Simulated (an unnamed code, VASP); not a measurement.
**Two plane-wave programs on TaRu**

The input INCAR:

```
PREC = Accurate
ENCUT = 520
EDIFF = 1E-6
ISMEAR = 0
SIGMA = 0.15
LREAL = False
LASPH = True
NELM = 60
ALGO = Fast
ISIF = 2
LWAVE = False
LCHARG = True
GGA = PS
LELF = True
LVHAR = True
NBANDS = 20
```

KPOINTS

```
regular mesh
0
Gamma
  18 18 12
```

File POSCAR:

```
TaRu
1.0
    1.6541220000     -2.6050444625      0.0000000000
    1.6541220000      2.6050444625      0.0000000000
    0.0000000000      0.0000000000      4.1624230000
Ta Ru
1 1
Direct
    0.5000000000      0.5000000000      0.5000000000
    0.0000000000      0.0000000000      0.0000000000
```

Input for the unnamed code:

```yaml
crystal:
  lattice:
    - [1.654122, -2.6050444625, 0.0]
    - [1.654122, 2.6050444625, 0.0]
    - [0.0, 0.0, 4.162423]
  atoms:
    - { symbol: Ta, position: [0.5, 0.5, 0.5] }
    - { symbol: Ru, position: [0.0, 0.0, 0.0] }
basis:
  ecutwfc: 420
kpoints:
  mp_grid: { grid: [18, 18, 12] }
hamiltonian:
  xc: pbesol
scf:
  occupations: { method: gaussian, width: 0.15 }
output:
  forces: true
  stress: true
  eigenvalues: true
```

Change from the starting cell: strain +0.1125 x Voigt [0, 1, 0, 0, 0, 0], atoms carried along.

Alike in both runs: task single point; functional PBEsol; k mesh 18 × 18 × 12; occupations gaussian, width 0.15 eV; no spin polarisation.

|  | VASP | unnamed code |
| --- | --- | --- |
| version | VASP 6.6.1 | unnamed code |
| potentials or method | VASP PAW PBE potentials, release 64 (Ta_pv, Ru_pv) | scalar-relativistic, plane waves, PAW |
| plane-wave cutoff (eV) | 520 | 420 |
| valence electrons in the cell | 25 | 29 |

VASP gave:

```
gap on the k mesh at the Fermi level (eV)       : none
pressure (GPa)                                  : -23.2
largest component of the traceless stress (GPa) : 9.58
```

Task: What did the unnamed code give for the same quantities?

Result: gap on the k mesh at the Fermi level (eV): none; pressure (GPa): -23.2; largest component of the traceless stress (GPa): 9.51.

A gap of «none» marks a metal or a gap that the smearing closes. The two sets of potentials don't hold the same shells in valence.

Caveats: so large a pressure means that the cell lies far from this level's equilibrium, or that cutoff or potentials fall short (VASP); the potentials were made for another functional, which shifts forces and pressure (VASP). Spin-orbit coupling is left out, which matters for the levels of Ta.

Run times:

|  | unnamed code | VASP |
| --- | --- | --- |
| wall time | 9.2 s | not given |
| run on | 1 thread | 1 core |
| processor | not recorded | Intel Xeon Platinum 8259CL (Skylake/Cascade Lake) |
| launch command | `dft run input.yaml --threads 1 --pin off --max-ram 1228MiB --backend cpu --events-out ev --progress --plain --runs-dir out` | `mpirun -np 1 vasp_std > vasp.out` |

Each run was timed once on a shared host, so it is rough. A run may also have computed things that aren't shown. The unnamed code was a development build. These times show the scale of the cost.
